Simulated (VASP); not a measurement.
# YSn3 (R-3m) in VASP: a series of runs

The runs below take YSn3 through electric field gradients, with PBEsol.

Everything below comes from runs of VASP 6.6.1. Logs are shortened: lines on timing, memory, paths and dates and some standing lists are left out, and cuts for length are marked.

### Step 1. The cell of the first run

Symmetry: R-3m, No. 166, trigonal system. The conventional cell has a = 6.665 Å, b = 6.665 Å, c = 7.920 Å, α = 90.00°, β = 90.00°, γ = 120.00°. Within 4.3 Å of Y (site symmetry -3m) lie 12 Sn at 3.27 to 3.33 Å. Sn (site symmetry 2/m) has 4 Y at 3.27 to 3.33 Å and 8 Sn at 3.27 to 3.33 Å within 4.3 Å.

### Step 2. Electric field gradients, PBEsol (equal xy, yz and zx shear strains of -2 %)

INCAR

```
  PREC = Accurate
  ENCUT = 520
  EDIFF = 1E-8
  ISMEAR = -1
  SIGMA = 0.05
  LREAL = False
  LASPH = True
  NELM = 60
  ALGO = Normal
  ISIF = 2
  LWAVE = False
  LCHARG = False
  GGA = PS
  LEFG = True
  NBANDS = 34
```

KPOINTS

```
regular mesh
0
Gamma
  8 8 8
```

POSCAR

```
YSn3
1.0
    4.6660000000     -0.0466600000     -0.0466600000
   -0.0466600000      4.6660000000     -0.0466600000
   -0.0466600000     -0.0466600000      4.6660000000
Y Sn
1 3
Direct
    0.0000000000      0.0000000000      0.0000000000
    0.0000000000      0.5000000000      0.5000000000
    0.5000000000      0.0000000000      0.5000000000
    0.5000000000      0.5000000000      0.0000000000
```

Potentials or basis: VASP PAW PBE potentials, release 64 (Y_sv, Sn_d).

The run is started by

```sh
cat potpaw_PBE.64/Y_sv/POTCAR potpaw_PBE.64/Sn_d/POTCAR > POTCAR
mpirun -np 1 vasp_std > vasp.out
```

OUTCAR:

```text
PREC = Accurate
   ENCUT = 520
   EDIFF = 1E-8
   ISMEAR = -1
   LREAL = False
   LASPH = True
   NELM = 60
   ISIF = 2
   GGA = PS

 ion  position               nearest neighbor table
   1  0.000  0.000  0.000-   2 3.27   3 3.27   4 3.27   2 3.27   3 3.27   4 3.27   4 3.33   2 3.33
                             3 3.33   4 3.33   3 3.33   2 3.33
   2  0.000  0.500  0.500-   1 3.27   3 3.27   4 3.27   1 3.27   4 3.27   3 3.27   3 3.33   1 3.33
                             3 3.33   4 3.33   4 3.33   1 3.33
   3  0.500  0.000  0.500-   1 3.27   2 3.27   4 3.27   4 3.27   1 3.27   2 3.27   4 3.33   1 3.33
                             1 3.33   2 3.33   4 3.33   2 3.33
   4  0.500  0.500  0.000-   1 3.27   2 3.27   3 3.27   3 3.27   2 3.27   1 3.27   3 3.33   2 3.33
                             1 3.33   2 3.33   3 3.33   1 3.33

  LATTYP: Found a trigonal (rhomboedric) cell.
 ALAT       =     4.6664665767
 COS(alpha) =    -0.0198960208

  Lattice vectors:

 A1 = (   4.6660000000,  -0.0466600000,  -0.0466600000)
 A2 = (  -0.0466600000,   4.6660000000,  -0.0466600000)
 A3 = (  -0.0466600000,  -0.0466600000,   4.6660000000)

Analysis of symmetry for initial positions (statically):
=====================================================================
 Subroutine PRICEL returns:
 Original cell was already a primitive cell.

 Routine SETGRP: Setting up the symmetry group for a
 trigonal (rhombohedral) supercell.

 Subroutine GETGRP returns: Found 12 space group operations
 (whereof 12 operations were pure point group operations)
 out of a pool of 12 trial point group operations.

The static configuration has the point symmetry D_3d.

Analysis of symmetry for dynamics (positions and initial velocities):
=====================================================================
 Subroutine PRICEL returns:
 Original cell was already a primitive cell.

 Routine SETGRP: Setting up the symmetry group for a
 trigonal (rhombohedral) supercell.

 Subroutine GETGRP returns: Found 12 space group operations
 (whereof 12 operations were pure point group operations)
 out of a pool of 12 trial point group operations.

The dynamic configuration has the point symmetry D_3d.

 Subroutine INISYM returns: Found 12 space group operations
 (whereof 12 operations are pure point group operations),
 and found     1 'primitive' translations

----------------------------------------------------------------------------------------

                                     Primitive cell

  volume of cell :     101.5554

  direct lattice vectors                    reciprocal lattice vectors
     4.666000000 -0.046660000 -0.046660000     0.214359636  0.002165249  0.002165249
    -0.046660000  4.666000000 -0.046660000     0.002165249  0.214359636  0.002165249
    -0.046660000 -0.046660000  4.666000000     0.002165249  0.002165249  0.214359636

  length of vectors
     4.666466577  4.666466577  4.666466577     0.214381506  0.214381506  0.214381506

  position of ions in fractional coordinates (direct lattice)
     0.000000000  0.000000000  0.000000000
     1.000000000  0.500000000  0.500000000
     0.500000000  1.000000000  0.500000000
     0.500000000  0.500000000  1.000000000

  ion indices of the primitive-cell ions
   primitive index   ion index
                 1           1
                 2           2
                 3           3
                 4           4

----------------------------------------------------------------------------------------

 KPOINTS: regular mesh

Automatic generation of k-mesh.
 Grid dimensions read from file:
 generate k-points for:    8    8    8

 Generating k-lattice:

  Cartesian coordinates                     Fractional coordinates (reciprocal lattice)
     0.026794954  0.000270656  0.000270656     0.125000000 -0.000000000 -0.000000000
     0.000270656  0.026794954  0.000270656    -0.000000000  0.125000000 -0.000000000
     0.000270656  0.000270656  0.026794954    -0.000000000 -0.000000000  0.125000000

  Length of vectors
     0.026797688  0.026797688  0.026797688

  Shift w.r.t. Gamma in fractional coordinates (k-lattice)
     0.000000000  0.000000000  0.000000000

 Subroutine IBZKPT returns following result:
 ===========================================

 Found     65 irreducible k-points:

 Following reciprocal coordinates:
            Coordinates               Weight
  0.000000  0.000000  0.000000      1.000000
  0.125000  0.000000  0.000000      6.000000
  0.250000  0.000000  0.000000      6.000000
  0.375000  0.000000  0.000000      6.000000
  0.500000  0.000000  0.000000      3.000000
  0.125000  0.125000  0.000000      6.000000
[... 16 lines left out ...]
  0.250000  0.125000  0.125000      6.000000
  0.375000  0.125000  0.125000      6.000000
 [... further k-points ...]
   k-points           NKPTS =     65   k-points in BZ     NKDIM =     65   number of bands    NBANDS=     34
   number of dos      NEDOS =    301   number of ions     NIONS =      4
   total plane-waves  NPLWV =  46656
   dimension x,y,z NGX =    36 NGY =   36 NGZ =   36
   dimension x,y,z NGXF=    72 NGYF=   72 NGZF=   72
   ions per type =               1   3
   NGX,Y,Z   is equivalent  to a cutoff of  12.83, 12.83, 12.83 a.u.
   NGXF,Y,Z  is equivalent  to a cutoff of  25.65, 25.65, 25.65 a.u.
 SYSTEM =  unknown system
   PREC   = accura    normal or accurate (medium, high low for compatibility)
   ISTART =      0    job   : 0-new  1-cont  2-samecut
   ICHARG =      2    charge: 1-file 2-atom 10-const
   ISPIN  =      1    spin polarized calculation?
   LNONCOLLINEAR =      F non collinear calculations
   LSORBIT =      F    spin-orbit coupling
   LASPH  =      T    aspherical Exc in radial PAW
   ENCUT  =  520.0 eV  38.22 Ry    6.18 a.u.   8.68  8.68  8.68*2*pi/ulx,y,z
   NELM   =     60;   NELMIN=  2; NELMDL= -5     # of ELM steps
   EDIFF  = 0.1E-07   stopping-criterion for ELM
   LREAL  =      F    real-space projection
   EDIFFG = 0.1E-06   stopping-criterion for IOM
   NSW    =      0    number of steps for IOM
   IBRION =     -1    ionic relax: 0-MD 1-quasi-New 2-CG
   NFREE  =      0    steps in history (QN), initial steepest desc. (CG)
   ISIF   =      2    stress and relaxation
   ISYM   =      2    0-nonsym 1-usesym 2-fastsym
   POTIM  = 0.5000    time-step for ionic-motion
   TEBEG  =    0.0;   TEEND  =   0.0 temperature during run
   PSTRESS=    0.0 pullay stress
   NELECT =      53.0000    total number of electrons
   NUPDOWN=      -1.0000    fix difference up-down
   EMIN   =  10.00;   EMAX   =-10.00  energy-range for DOS
   EFERMI =   0.00;   METHOD = LEGACY
   ISMEAR =    -1;   SIGMA  =   0.05  broadening in eV -4-tet -1-fermi 0-gaus
   EFERMI_NEDOS =   21; number of points for ismear=-14 and -15
   IALGO  =     38    algorithm
   IMIX   =      4    mixing-type and parameters
     AMIX     =   0.40;   BMIX     =  1.00
     AMIX_MAG =   1.60;   BMIX_MAG =  1.00
  volume/ion in A,a.u.               =      25.39       171.33
  Fermi-wavevector in a.u.,A,eV,Ry     =   1.318052  2.490757 23.636861  1.737260
  Thomas-Fermi vector in A             =   2.448049
   LORBIT       =      0    0 simple, 1 ext, 2 COOP (PROOUT), +10 PAW based schemes
   GGA     = PS    functional components
   LHFCALC =     F    Hartree Fock is set to
   AEXX    =    0.0000 exact exchange contribution
   IVDW    =     0    specifies the selected vdW correction
   LEPSILON=     F    determine dielectric tensor
   LRPA    =     F    only Hartree local field effects (RPA)
 non-spin polarized calculation
  energy-cutoff  :      520.00
  volume of cell :      101.56
 maximum number of plane-waves:      2761
   NGX = 17   NGY = 17   NGZ = 17

 number of electron      52.9999961 magnetization

 Free energy of the ion-electron system (eV)
  ---------------------------------------------------
  ext. energy  EPLUGINS =         0.00000000
  ---------------------------------------------------
  free energy    TOTEN  =       -21.59915455 eV

  energy without entropy =      -21.57882586  energy(sigma->0) =      -21.58899020

 E-fermi :   7.9655     XC(G=0): -10.7652

 val. band max:        7.9654490169   @ k =   0.3750   0.2500   0.1250
 cond. band min:       7.9889988211   @ k =   0.2500   0.2500   0.0000
 fundamental gap:      0.0235498042
 Fermi energy:         7.9654579006

 k-point     1 :       0.0000    0.0000    0.0000
  band No.  band energies     occupation
      1     -35.2141      2.00000
      2     -15.2543      2.00000
      3     -15.2543      2.00000
      4     -15.2386      2.00000
      5     -13.5956      2.00000
      6     -13.5956      2.00000
[... 26 lines left out ...]
     33       9.9448      0.00000
     34       9.9448      0.00000

 k-point     2 :       0.1250    0.0000    0.0000
  band No.  band energies     occupation
      1     -35.2140      2.00000
      2     -15.2598      2.00000
      3     -15.2569      2.00000
      4     -15.2427      2.00000
      5     -13.5920      2.00000
      6     -13.5847      2.00000
[... 26 lines left out ...]
     33      10.6851      0.00000
     34      11.4113      0.00000

 k-point     3 :       0.2500    0.0000    0.0000
  band No.  band energies     occupation
      1     -35.2137      2.00000
      2     -15.2745      2.00000
      3     -15.2632      2.00000
      4     -15.2507      2.00000
      5     -13.5866      2.00000
      6     -13.5584      2.00000
[... 26 lines left out ...]
     33      11.1649      0.00000
     34      11.5067      0.00000
[... 704 lines left out ...]
 k-point    23 :       0.2500    0.1250    0.1250
  band No.  band energies     occupation
      1     -35.2135      2.00000
      2     -15.2753      2.00000
      3     -15.2674      2.00000
      4     -15.2642      2.00000
      5     -13.5633      2.00000
      6     -13.5515      2.00000
[... 26 lines left out ...]
     33      11.4496      0.00000
     34      11.5006      0.00000

 k-point    24 :       0.3750    0.1250    0.1250
  band No.  band energies     occupation
      1     -35.2132      2.00000
      2     -15.2883      2.00000
      3     -15.2716      2.00000
      4     -15.2683      2.00000
      5     -13.5607      2.00000
      6     -13.5253      2.00000
[... 26 lines left out ...]
     33      10.8802      0.00000
     34      12.3206      0.00000

 [... further k-points ...]

------------------------ aborting loop because EDIFF is reached ----------------------------------------

  FORCE on cell =-STRESS in cart. coord.  units (eV):
  Direction    XX          YY          ZZ          XY          YZ          ZX
  --------------------------------------------------------------------------------------
  -------------------------------------------------------------------------------------
  Total       -0.4995431     -0.4995431     -0.4995431      0.3476172      0.3476172      0.3476172
  in kB       -7.8809858     -7.8809858     -7.8809858      5.4841441      5.4841441      5.4841441
  external PRESSURE =      -7.8809858 kB  Pullay stress =       0.0000000 kB

 VOLUME and BASIS-vectors are now :
 -----------------------------------------------------------------------------
  energy-cutoff  :      520.00
  volume of cell :      101.56
      direct lattice vectors                 reciprocal lattice vectors
     4.666000000 -0.046660000 -0.046660000     0.214359636  0.002165249  0.002165249
    -0.046660000  4.666000000 -0.046660000     0.002165249  0.214359636  0.002165249
    -0.046660000 -0.046660000  4.666000000     0.002165249  0.002165249  0.214359636

 POSITION                                       TOTAL-FORCE (eV/Angst)
 -----------------------------------------------------------------------------------
      0.00000      0.00000      0.00000         0.000000      0.000000     -0.000000
     -0.04666      2.30967      2.30967         0.000000     -0.000000     -0.000000
      2.30967     -0.04666      2.30967        -0.000000      0.000000      0.000000
      2.30967      2.30967     -0.04666        -0.000000     -0.000000     -0.000000
 -----------------------------------------------------------------------------------
    total drift:                                0.000000      0.000000      0.000000

  FREE ENERGIE OF THE ION-ELECTRON SYSTEM (eV)
  ---------------------------------------------------
  free  energy   TOTEN  =       -21.5991545514 eV

  energy  without entropy=      -21.5788258575  energy(sigma->0) =      -21.58899020

 Electric field gradients (V/A^2)
---------------------------------------------------------------------
 ion       V_xx      V_yy      V_zz      V_xy      V_xz      V_yz
---------------------------------------------------------------------
   1       0.000     0.000    -0.000    -7.229    -7.229    -7.229
   2     141.322   -70.661   -70.661     0.380     0.380   -20.366
   3     -70.661   141.322   -70.661     0.380   -20.366     0.380
   4     -70.661   -70.661   141.322   -20.366     0.380     0.380
---------------------------------------------------------------------

 Electric field gradients after diagonalization (V/A^2)
 (convention: |V_zz| > |V_xx| > |V_yy|)
----------------------------------------------------------------------
 ion       V_xx      V_yy      V_zz     asymmetry (V_yy - V_xx)/ V_zz
----------------------------------------------------------------------
   1       7.229     7.229   -14.458       0.000
   2     -91.028   -50.295   141.323       0.288
   3     -91.028   -50.295   141.323       0.288
   4     -91.028   -50.295   141.323       0.288
----------------------------------------------------------------------

           NMR quadrupolar parameters

 Cq : quadrupolar parameter    Cq=e*Q*V_zz/h
 eta: asymmetry parameters     (V_yy - V_xx)/ V_zz
 Q  : nuclear electric quadrupole moment in mb (millibarn)
----------------------------------------------------------------------
 ion       Cq(MHz)       eta       Q (mb)
----------------------------------------------------------------------
   1      -0.035       0.000       1.000
   2       0.342       0.288       1.000
   3       0.342       0.288       1.000
   4       0.342       0.288       1.000
----------------------------------------------------------------------
```

Wall time 4.1 min (1 thread of Intel Xeon Platinum 8488C (Sapphire Rapids), shared host); peak memory 0.35 GiB.

What came out:

```yaml
Free_energy: -21.5992 eV
Pressure: -0.8 GPa
Band_gap_on_the_k_mesh: zero (an odd number of electrons rules out a gap without spin polarisation)
Largest_electric_field_gradient_by_atom: Y -14.5; Sn +141.3 V/Å²
```

Stress tensor (GPa, compression positive):
```
-0.79  0.55  0.55
 0.55 -0.79  0.55
 0.55  0.55 -0.79
```

Electric field gradients, principal values (V/Å²):
```tsv
atom	least	middle	greatest (by size)
1 Y	7.229	7.229	-14.458
2 Sn	-50.295	-91.028	141.323
3 Sn	-50.295	-91.028	141.323
4 Sn	-50.295	-91.028	141.323
```

Caveat: the cell differs from its parent crystal (equal xy, yz and zx shear strains of -2 %); without QUAD_EFG the Cq values of the log hold for a quadrupole moment of 1 mb, not for the nuclei; the PAW data sets were made with another functional, which shifts forces and pressure a little; spin-orbit coupling is left out, which moves the levels of the heavy elements.

(Part 1 of 2 ends here.)

The gap in the log of VASP goes by the Fermi energy; the results here count the filled bands.